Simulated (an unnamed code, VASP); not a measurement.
# Cross-check of Cr2O3 (Eskolaite) between VASP and the unnamed code

One calculation is typed for both programs; each brings its own data sets. How far apart do they land? The cell is taken from a series of runs on this material, whose earlier steps may have relaxed, scaled, displaced or heated it; both programs get it as it stands.

Method: plane waves, with VASP 6.6.1 beside it; PBEsol, in the unnamed code.

### 1. Starting point

The structure is trigonal, space group R-3c (No. 167). The conventional cell has a = 4.843 Å, b = 4.843 Å, c = 13.726 Å, α = 90.00°, β = 90.00°, γ = 120.00°. Nearest to Cr lie 6 O at 1.94 to 2.00 Å. O has 4 Cr at 1.94 to 2.00 Å nearest. Farther neighbours and most contacts between anions are not listed.

### 2. The unnamed code: relaxation of cell and atoms, PBEsol

The unnamed code runs on its default PAW (the set named soft_2) files.

The relaxed volume is the usual yardstick between codes: in a stiff, nearly cubic crystal its relative difference is about their pressure difference at one cell divided by the bulk modulus.

File input.yaml:

```yaml
crystal:
  lattice:
    - [2.4214688133, 1.3980356712, 4.5754333378]
    - [-2.4214688133, 1.3980356712, 4.5754333378]
    - [0.0, -2.7960713424, 4.5754333378]
  atoms:
    - { symbol: Cr, position: [0.343689644, 0.343689644, 0.343689644], spin: 2.32 }
    - { symbol: Cr, position: [0.156310356, 0.156310356, 0.156310356], spin: -2.32 }
    - { symbol: Cr, position: [0.656310356, 0.656310356, 0.656310356], spin: -2.32 }
    - { symbol: Cr, position: [0.843689644, 0.843689644, 0.843689644], spin: 2.32 }
    - { symbol: O, position: [0.5653529472, 0.9346470542, 0.2499999986] }
    - { symbol: O, position: [0.2499999986, 0.5653529472, 0.9346470542] }
    - { symbol: O, position: [0.9346470542, 0.2499999986, 0.5653529472] }
    - { symbol: O, position: [0.4346470542, 0.0653529472, 0.7499999986] }
    - { symbol: O, position: [0.7499999986, 0.4346470542, 0.0653529472] }
    - { symbol: O, position: [0.0653529472, 0.7499999986, 0.4346470542] }
kpoints:
  mp_grid: { grid: [6, 6, 6] }
hamiltonian:
  xc: pbesol
scf:
  occupations: { method: gaussian, width: 0.02 }
output:
  forces: true
  stress: true
  eigenvalues: true
  populations: true
magnetization:
  spin_polarized: true
relax:
  adjacent_minimum: "off"
  f_tol: 0.001
  max_steps: 60
  cell: { stress_tol: 0.01 }
```

Started as:

```console
> dft run input.yaml --threads 16 --pin off --max-ram 61440MiB --backend cuda --events-out ev --progress --plain --runs-dir out --max-vram 78GiB
```

Log:

```text
Engine: dft, aarch64-unknown-linux-gnu
Pseudopotentials: kind: paw
Pseudopotential: Cr, paw, valence charge 14, recommended cutoff 420 eV (normal), Cr.paw
Pseudopotential: O, paw, valence charge 6, recommended cutoff 420 eV (normal), O.paw
Functional definition: PBEsol
  exchange = pbesol_x
  correlation = pbesol_c
device memory: the entry about to start is reckoned to put 4.9 GiB on a device that reports 127.2 GiB free (of which the cap on the GPU budget leaves the run 78.0 GiB)
GPU FFT provider: cuFFT
GPU libraries: cuBLAS 13.8.1, cuFFT 12.4.0, cuSOLVER 12.3.2
GPU matrix products: emulated (plane waves: as basis.precision tells), large ones in fixed point in workspaces of 1.00 GiB
Crystal: 10 atoms, lattice volume = 92.935 Å³
Basis set: ecut = 420 eV, 1797 PW (Γ), exchange–correlation on 72×72×72 points (8 copies of the dense FFT grid, shifted against one another)
[...]
k-points: 32 of 216 (time reversal used)
[...]
4      O      6.6799    -0.0000
     5      O      6.6799    -0.0000
     6      O      6.6799    -0.0000
     7      O      6.6799    -0.0000
     8      O      6.6799    -0.0000
     9      O      6.6799    -0.0000
  spilling = 0.004510 (of n_electrons = 92.000000)
```

Run time: 9.9 s. Hardware: 1 × NVIDIA GB200 (shared by up to 2 runs) with 16 threads of Arm Neoverse V2, shared host; peak memory 1 GiB.

### 3. VASP: relaxation of cell and atoms, PBEsol

The same cell, functional, mesh and smearing now go to VASP, with its own data sets.

Lines of VASP's logs that name or quote its potential files are left out.

File INCAR:

```
SYSTEM = Cr2O3
PREC = Accurate
ENCUT = 600
EDIFF = 1E-07
NELM = 200
ISMEAR = 0
SIGMA = 0.02
LREAL = .FALSE.
ALGO = Normal
GGA = PS
NBANDS = 57
ISPIN = 2
MAGMOM = 2.11 -2.11 -2.11 2.11 -0 -0 -0 -0 -0 -0
LASPH = .TRUE.
LMAXMIX = 4
LORBIT = 11
LWAVE = .FALSE.
LCHARG = .FALSE.
ISIF = 3
IBRION = 2
NSW = 80
EDIFFG = -0.005
GGA_COMPAT = .FALSE.
NELMIN = 4
KPAR = 2
```

File POSCAR:

```
Cr2O3
1.0
    2.4214688133      1.3980356712      4.5754333378
   -2.4214688133      1.3980356712      4.5754333378
    0.0000000000     -2.7960713424      4.5754333378
Cr O
4 6
Direct
    0.3436896440      0.3436896440      0.3436896440
    0.1563103560      0.1563103560      0.1563103560
    0.6563103560      0.6563103560      0.6563103560
    0.8436896440      0.8436896440      0.8436896440
    0.5653529465      0.9346470535      0.2500000000
    0.2500000000      0.5653529465      0.9346470535
    0.9346470535      0.2500000000      0.5653529465
    0.4346470535      0.0653529465      0.7500000000
    0.7500000000      0.4346470535      0.0653529465
    0.0653529465      0.7500000000      0.4346470535
```

File KPOINTS:

```
Automatic mesh
0
Gamma
6 6 6
0 0 0
```

Potentials, in the order of the species: Cr_pv and O (PBE family, release 64).

Started as:

```console
> mpirun -np 2 vasp_std
```

Log:

```text
[banner, memory and clock lines left out]
running    2 mpi-ranks, on    1 nodes
 distrk:  each k-point on    1 cores,    2 groups
 distr:  one band on    1 cores,    1 groups

 POSCAR found type information on POSCAR CrO
 POSCAR found :  2 types and      10 ions
|                                                                             |
|               ----> ADVICE to this user running VASP <----                  |
|                                                                             |
|     You enforced a specific xc type in the INCAR file but a different       |
|     [... a line on the potential file left out ...]
|     I HOPE YOU KNOW WHAT YOU ARE DOING!                                     |
|                                                                             |

 LDA part: xc-table for (Slater+PW92), standard interpolation
 POSCAR, INCAR and KPOINTS ok, starting setup
 FFT: planning ... GRIDC
 FFT: planning ... GRID_SOFT
 FFT: planning ... GRID
 WAVECAR not read
 entering main loop
       N       E                     dE             d eps       ncg     rms          rms(c)
DAV:   1     0.125149614811E+04    0.12515E+04   -0.49525E+04  7424   0.191E+03
DAV:   2     0.355475286284E+02   -0.12159E+04   -0.11256E+04  7597   0.563E+02
DAV:   3    -0.104615312018E+03   -0.14016E+03   -0.13495E+03  8072   0.196E+02
DAV:   4    -0.109671345386E+03   -0.50560E+01   -0.50110E+01  7935   0.356E+01
DAV:   5    -0.109782974940E+03   -0.11163E+00   -0.11149E+00  9501   0.496E+00    0.469E+01
DAV:   6    -0.953568483752E+02    0.14426E+02   -0.11305E+02  9124   0.766E+01    0.273E+01
DAV:   7    -0.925248805344E+02    0.28320E+01   -0.24241E+01  8290   0.490E+01    0.193E+01
DAV:   8    -0.924703778494E+02    0.54503E-01   -0.27251E+00  7566   0.867E+00    0.982E+00
DAV:   9    -0.923595941435E+02    0.11078E+00   -0.89876E-01  8930   0.858E+00    0.337E+00
DAV:  10    -0.923109293709E+02    0.48665E-01   -0.35911E-01  7651   0.594E+00    0.699E-01
DAV:  11    -0.923143521437E+02   -0.34228E-02   -0.24398E-02  7936   0.723E-01    0.275E-01
DAV:  12    -0.923143502864E+02    0.18573E-05   -0.11515E-03 10592   0.159E-01    0.163E-01
DAV:  13    -0.923143305189E+02    0.19768E-04   -0.93811E-05  8704   0.578E-02    0.930E-02
DAV:  14    -0.923143188093E+02    0.11710E-04   -0.25605E-05  8848   0.414E-02    0.220E-02
DAV:  15    -0.923143172117E+02    0.15976E-05   -0.15109E-05  9848   0.255E-02    0.777E-03
DAV:  16    -0.923143172127E+02   -0.97680E-09   -0.18170E-06  8880   0.923E-03    0.731E-03
DAV:  17    -0.923143172386E+02   -0.25941E-07   -0.72322E-07  7456   0.720E-03
   1 F= -.92314317E+02 E0= -.92314317E+02  d E =-.923143E+02  mag=    -0.0000
[...]
2 F= -.92314384E+02 E0= -.92314384E+02  d E =-.669890E-04  mag=     0.0000
[...]
3 F= -.92314498E+02 E0= -.92314498E+02  d E =-.181055E-03  mag=    -0.0000
[...]
4 F= -.92314536E+02 E0= -.92314536E+02  d E =-.377689E-04  mag=    -0.0000
[...]
5 F= -.92314541E+02 E0= -.92314541E+02  d E =-.422819E-04  mag=     0.0000
[...]
6 F= -.92314541E+02 E0= -.92314541E+02  d E =-.425317E-04  mag=     0.0000
 curvature:  -0.78 expect dE=-0.122E-04 dE for cont linesearch -0.639E-08
 trial: gam= 0.23232 g(F)=  0.126E-04 g(S)=  0.307E-05 ort =-0.759E-06 (trialstep = 0.101E+01)
 search vector abs. value=  0.191E-04
 bond charge predicted
       N       E                     dE             d eps       ncg     rms          rms(c)
DAV:   1    -0.923145466030E+02   -0.57636E-05   -0.49712E-03  7816   0.386E-01    0.283E-02
DAV:   2    -0.923145529451E+02   -0.63421E-05   -0.15236E-04  7304   0.743E-02    0.148E-02
DAV:   3    -0.923145518267E+02    0.11184E-05   -0.47797E-06  8310   0.137E-02    0.662E-03
DAV:   4    -0.923145514271E+02    0.39957E-06   -0.16304E-06  7690   0.904E-03    0.396E-03
DAV:   5    -0.923145513855E+02    0.41580E-07   -0.26575E-07  6400   0.323E-03
   7 F= -.92314551E+02 E0= -.92314551E+02  d E =-.105602E-04  mag=     0.0000
 trial-energy change:   -0.000011  1 .order   -0.000010   -0.000016   -0.000005
 step:   1.5342(harm=  1.5342)  dis= 0.00057  next Energy=   -92.314553 (dE=-0.119E-04)
 reached required accuracy - stopping structural energy minimisation
```

Hardware: 2 MPI ranks of Intel Xeon Platinum 8488C (Sapphire Rapids), shared host.

OUTCAR, selected parts (step 3):

```text
ion  position               nearest neighbor table
   1  0.344  0.344  0.344-  10 1.94   8 1.94   9 1.94   5 2.00   7 2.00   6 2.00   2 2.57   3 2.81
                             3 2.81   3 2.81
   2  0.156  0.156  0.156-   9 1.94   8 1.94  10 1.94   5 2.00   7 2.00   6 2.00   1 2.57   4 2.81
                             4 2.81   4 2.81
   3  0.656  0.656  0.656-   7 1.94   5 1.94   6 1.94   8 2.00   9 2.00  10 2.00   4 2.57   1 2.81
                             1 2.81   1 2.81
   4  0.844  0.844  0.844-   6 1.94   5 1.94   7 1.94   8 2.00   9 2.00  10 2.00   3 2.57   2 2.81
                             2 2.81   2 2.81
   5  0.565  0.935  0.250-   3 1.94   4 1.94   1 2.00   2 2.00
   6  0.250  0.565  0.935-   4 1.94   3 1.94   1 2.00   2 2.00
   7  0.935  0.250  0.565-   3 1.94   4 1.94   1 2.00   2 2.00
   8  0.435  0.065  0.750-   1 1.94   2 1.94   3 2.00   4 2.00
   9  0.750  0.435  0.065-   2 1.94   1 1.94   3 2.00   4 2.00
  10  0.065  0.750  0.435-   1 1.94   2 1.94   3 2.00   4 2.00

  LATTYP: Found a trigonal (rhomboedric) cell.
 ALAT       =     5.3621455762
 COS(alpha) =     0.5921405259

 Subroutine GETGRP returns: Found 12 space group operations
 (whereof  6 operations were pure point group operations)

The static configuration has the point symmetry S_6 .
 The point group associated with its full space group is D_3d.

 Found     32 irreducible k-points:

   k-points           NKPTS =     32   k-points in BZ     NKDIM =     32   number of bands    NBANDS=     57

   dimension x,y,z NGX =    48 NGY =   48 NGZ =   48
   dimension x,y,z NGXF=    96 NGYF=   96 NGZF=   96

   ENCUT  =  600.0 eV  44.10 Ry    6.64 a.u.  10.71 10.71 10.71*2*pi/ulx,y,z

   NELECT =      84.0000    total number of electrons

 k-points in reciprocal lattice and weights: Automatic mesh
   0.00000000  0.00000000  0.00000000       0.005
   0.16666667 -0.00000000  0.00000000       0.028
   0.33333333 -0.00000000  0.00000000       0.028
   0.50000000 -0.00000000  0.00000000       0.014
   0.16666667  0.16666667  0.00000000       0.028
   0.33333333  0.16666667  0.00000000       0.056
   0.50000000  0.16666667 -0.00000000       0.056
  -0.33333333  0.16666667  0.00000000       0.056
  -0.16666667  0.16666667  0.00000000       0.028
[...]
-0.33333333  0.50000000  0.33333333       0.028
   0.50000000  0.50000000  0.50000000       0.005

 average (electrostatic) potential at core
       1 -69.1641       2 -69.1641       3 -69.1641       4 -69.1641       5 -68.5803
       6 -68.5803       7 -68.5803       8 -68.5803       9 -68.5803      10 -68.5803

 E-fermi :   7.4397

 spin component 1
 k-point     1 :       0.0000    0.0000    0.0000
  band No.  band energies     occupation
    ...
     38       6.1704      1.00000
     39       6.1704      1.00000
     40       6.9073      1.00000
     41       6.9073      1.00000
     42       7.2171      1.00000
     43       8.7988      0.00000
     44       8.7988      0.00000
     45       9.1078      0.00000
     46       9.1078      0.00000
     47       9.4542      0.00000
    ...

 k-point     2 :       0.1667   -0.0000    0.0000
  band No.  band energies     occupation
    ...
     38       6.2076      1.00000
     39       6.3665      1.00000
     40       6.9307      1.00000
     41       7.0428      1.00000
     42       7.1530      1.00000
     43       8.8233      0.00000
     44       8.9107      0.00000
     45       9.0332      0.00000
     46       9.1092      0.00000
     47       9.3946      0.00000
    ...

 k-point     3 :       0.3333   -0.0000    0.0000
  band No.  band energies     occupation
    ...
     38       6.2909      1.00000
     39       6.6833      1.00000
     40       6.8806      1.00000
     41       7.0976      1.00000
     42       7.1481      1.00000
     43       8.9284      0.00000
     44       9.0810      0.00000
     45       9.1301      0.00000
     46       9.2611      0.00000
     47       9.4135      0.00000
    ...

 k-point     4 :       0.5000   -0.0000    0.0000
  band No.  band energies     occupation
    ...
     38       6.2488      1.00000
     39       6.9260      1.00000
     40       6.9260      1.00000
     41       7.0325      1.00000
     42       7.0325      1.00000
     43       9.1359      0.00000
     44       9.1359      0.00000
     45       9.3376      0.00000
     46       9.3376      0.00000
     47       9.5337      0.00000
    ...

 k-point     5 :       0.1667    0.1667    0.0000
  band No.  band energies     occupation
    ...
     38       6.3505      1.00000
     39       6.3745      1.00000
     40       6.7920      1.00000
     41       7.0848      1.00000
     42       7.1792      1.00000
     43       8.7818      0.00000
     44       8.8185      0.00000
     45       9.1166      0.00000
     46       9.1447      0.00000
     47       9.4221      0.00000
    ...

 k-point     6 :       0.3333    0.1667    0.0000
  band No.  band energies     occupation
    ...
     38       6.3616      1.00000
     39       6.6541      1.00000
     40       6.8360      1.00000
     41       7.0393      1.00000
     42       7.1939      1.00000
     43       8.7681      0.00000
     44       8.9800      0.00000
     45       9.1039      0.00000
     46       9.2105      0.00000
     47       9.4293      0.00000
    ...

  Total        0.0134246      0.0134246     -0.0107509      0.0000000     -0.0000000      0.0000000
  in kB        0.2311244      0.2311244     -0.1850920      0.0000000     -0.0000000      0.0000000
  external PRESSURE =       0.0923856 kB  Pullay stress =       0.0000000 kB

  energy-cutoff  :      600.00
  volume of cell :       93.06
      direct lattice vectors                 reciprocal lattice vectors
     2.422251796  1.398487726  4.578640285     0.206419498  0.119176353  0.072801817
    -2.422251796  1.398487726  4.578640285    -0.206419498  0.119176353  0.072801817
     0.000000000 -2.796975453  4.578640285     0.000000000 -0.238352706  0.072801817

 POSITION                                       TOTAL-FORCE (eV/Angst)
 -----------------------------------------------------------------------------------
      0.00000      0.00000      4.72282        -0.000000     -0.000000     -0.000127
      0.00000      0.00000      2.14514        -0.000000     -0.000000      0.000127
      0.00000      0.00000      9.01310        -0.000000     -0.000000      0.000127
      0.00000      0.00000     11.59078        -0.000000     -0.000000     -0.000127
     -0.89515      1.39849      8.01262        -0.001576     -0.000000     -0.000000
     -0.76355     -1.47447      8.01262         0.000788     -0.001365     -0.000000
      1.65870      0.07598      8.01262         0.000788      0.001365     -0.000000
      0.89515     -1.39849      5.72330         0.001576     -0.000000     -0.000000
      0.76355      1.47447      5.72330        -0.000788      0.001365     -0.000000
     -1.65870     -0.07598      5.72330        -0.000788     -0.001365     -0.000000
 -----------------------------------------------------------------------------------
    total drift:                                0.000000      0.000000      0.000000

  FREE ENERGIE OF THE ION-ELECTRON SYSTEM (eV)
  ---------------------------------------------------
  free  energy   TOTEN  =       -92.3145513855 eV

  energy  without entropy=      -92.3145513855  energy(sigma->0) =      -92.31455139

 reached required accuracy - stopping structural energy minimisation

 total charge
# of ion       s       p       d       tot
------------------------------------------
    1        0.308   6.385   4.156  10.849
    2        0.308   6.385   4.156  10.849
    3        0.308   6.385   4.156  10.849
    4        0.308   6.385   4.156  10.849
    5        1.549   3.493   0.000   5.042
    6        1.549   3.493   0.000   5.042
    7        1.549   3.493   0.000   5.042
    8        1.549   3.493   0.000   5.042
    9        1.549   3.493   0.000   5.042
   10        1.549   3.493   0.000   5.042
--------------------------------------------------
tot         10.524  46.500  16.626  73.649

 magnetization (x)
# of ion       s       p       d       tot
------------------------------------------
    1        0.012   0.026   2.482   2.520
    2       -0.012  -0.026  -2.482  -2.520
    3       -0.012  -0.026  -2.482  -2.520
    4        0.012   0.026   2.482   2.520
    5        0.000   0.000   0.000   0.000
    6        0.000   0.000   0.000   0.000
    7        0.000   0.000   0.000   0.000
    8        0.000   0.000   0.000   0.000
    9        0.000   0.000   0.000   0.000
   10        0.000   0.000   0.000   0.000
--------------------------------------------------
tot          0.000   0.000   0.000   0.000

[... 1 further part left out ...]
```

CONTCAR:

```
Cr2O3
   1.00000000000000
     2.4222517956383021    1.3984877262637960    4.5786402845371867
    -2.4222517956383021    1.3984877262637960    4.5786402845371867
     0.0000000000000000   -2.7969754525275921    4.5786402845371867
  Cr              O
     4     6
Direct
     0.3438299476607206    0.3438299476607206    0.3438299476607206
     0.1561700523392795    0.1561700523392795    0.1561700523392795
     0.6561700523392796    0.6561700523392796    0.6561700523392796
     0.8438299476607204    0.8438299476607204    0.8438299476607204
     0.5652235883547544    0.9347764116452456    0.2500000000000000
     0.2500000000000000    0.5652235883547544    0.9347764116452456
     0.9347764116452456    0.2500000000000000    0.5652235883547544
     0.4347764116452457    0.0652235883547543    0.7500000000000000
     0.7500000000000000    0.4347764116452457    0.0652235883547543
     0.0652235883547543    0.7500000000000000    0.4347764116452457
```

The run keeps the 12 symmetry operations of its start, so it cannot find a distortion of lower symmetry.

### 4. Differences

Known differences besides the potentials themselves: VASP starts from the moments at which the unnamed code ended; the data sets hold 92 valence electrons in the unnamed code (on its default PAW (the set named soft_2) files) and 84 in VASP; the cutoff is 420 eV in the unnamed code and 600 eV in VASP; the unnamed code makes its cores anew for this functional, VASP keeps those of its PBE data sets; site moments are counted in spheres of each program's own size. Total energies have different zeros and are not compared.

Both answers:

```csv
quantity,unnamed code,VASP,difference
volume (Å³),92.93,93.06,-0.14 %
"edge a after relaxation, in the typed setting (Å)",5.363,5.365,-0.04 %
moment on Cr1 (μB),2.11,2.52,-0.41
moment on Cr2 (μB),-2.11,-2.52,+0.41
moment on Cr3 (μB),-2.11,-2.52,+0.41
moment on Cr4 (μB),2.11,2.52,-0.41
```

### 5. Outcome

* difference in volume (relaxation of cell and atoms, PBEsol): -0.14 %

What this shows: The difference in volume is -0.14 % (relaxation of cell and atoms, PBEsol), within the 1.2 % picked in this series as the mark of a large difference, as far as the stopping tolerances let one tell. The data sets hold unlike numbers of valence electrons (92 in the unnamed code and 84 in VASP), so part of the differences may come from the potentials. How closely two codes agree says nothing of how well the functional describes the real material.

[Lines on the potential files, build, host, timing and source positions are cut from VASP's logs without a mark.]

[Logs are printed without paths, hosts, clocks, repeated set-up lines and the standing remarks that a program may print on its own settings, such as how far it seeks lower states.]

[Hosts, paths, dates, database ids (printed as entryN), source tags and the programs' standing remarks are cut or masked in the printed files.]

[VASP runs that did not converge can be left out without a line of their own.]
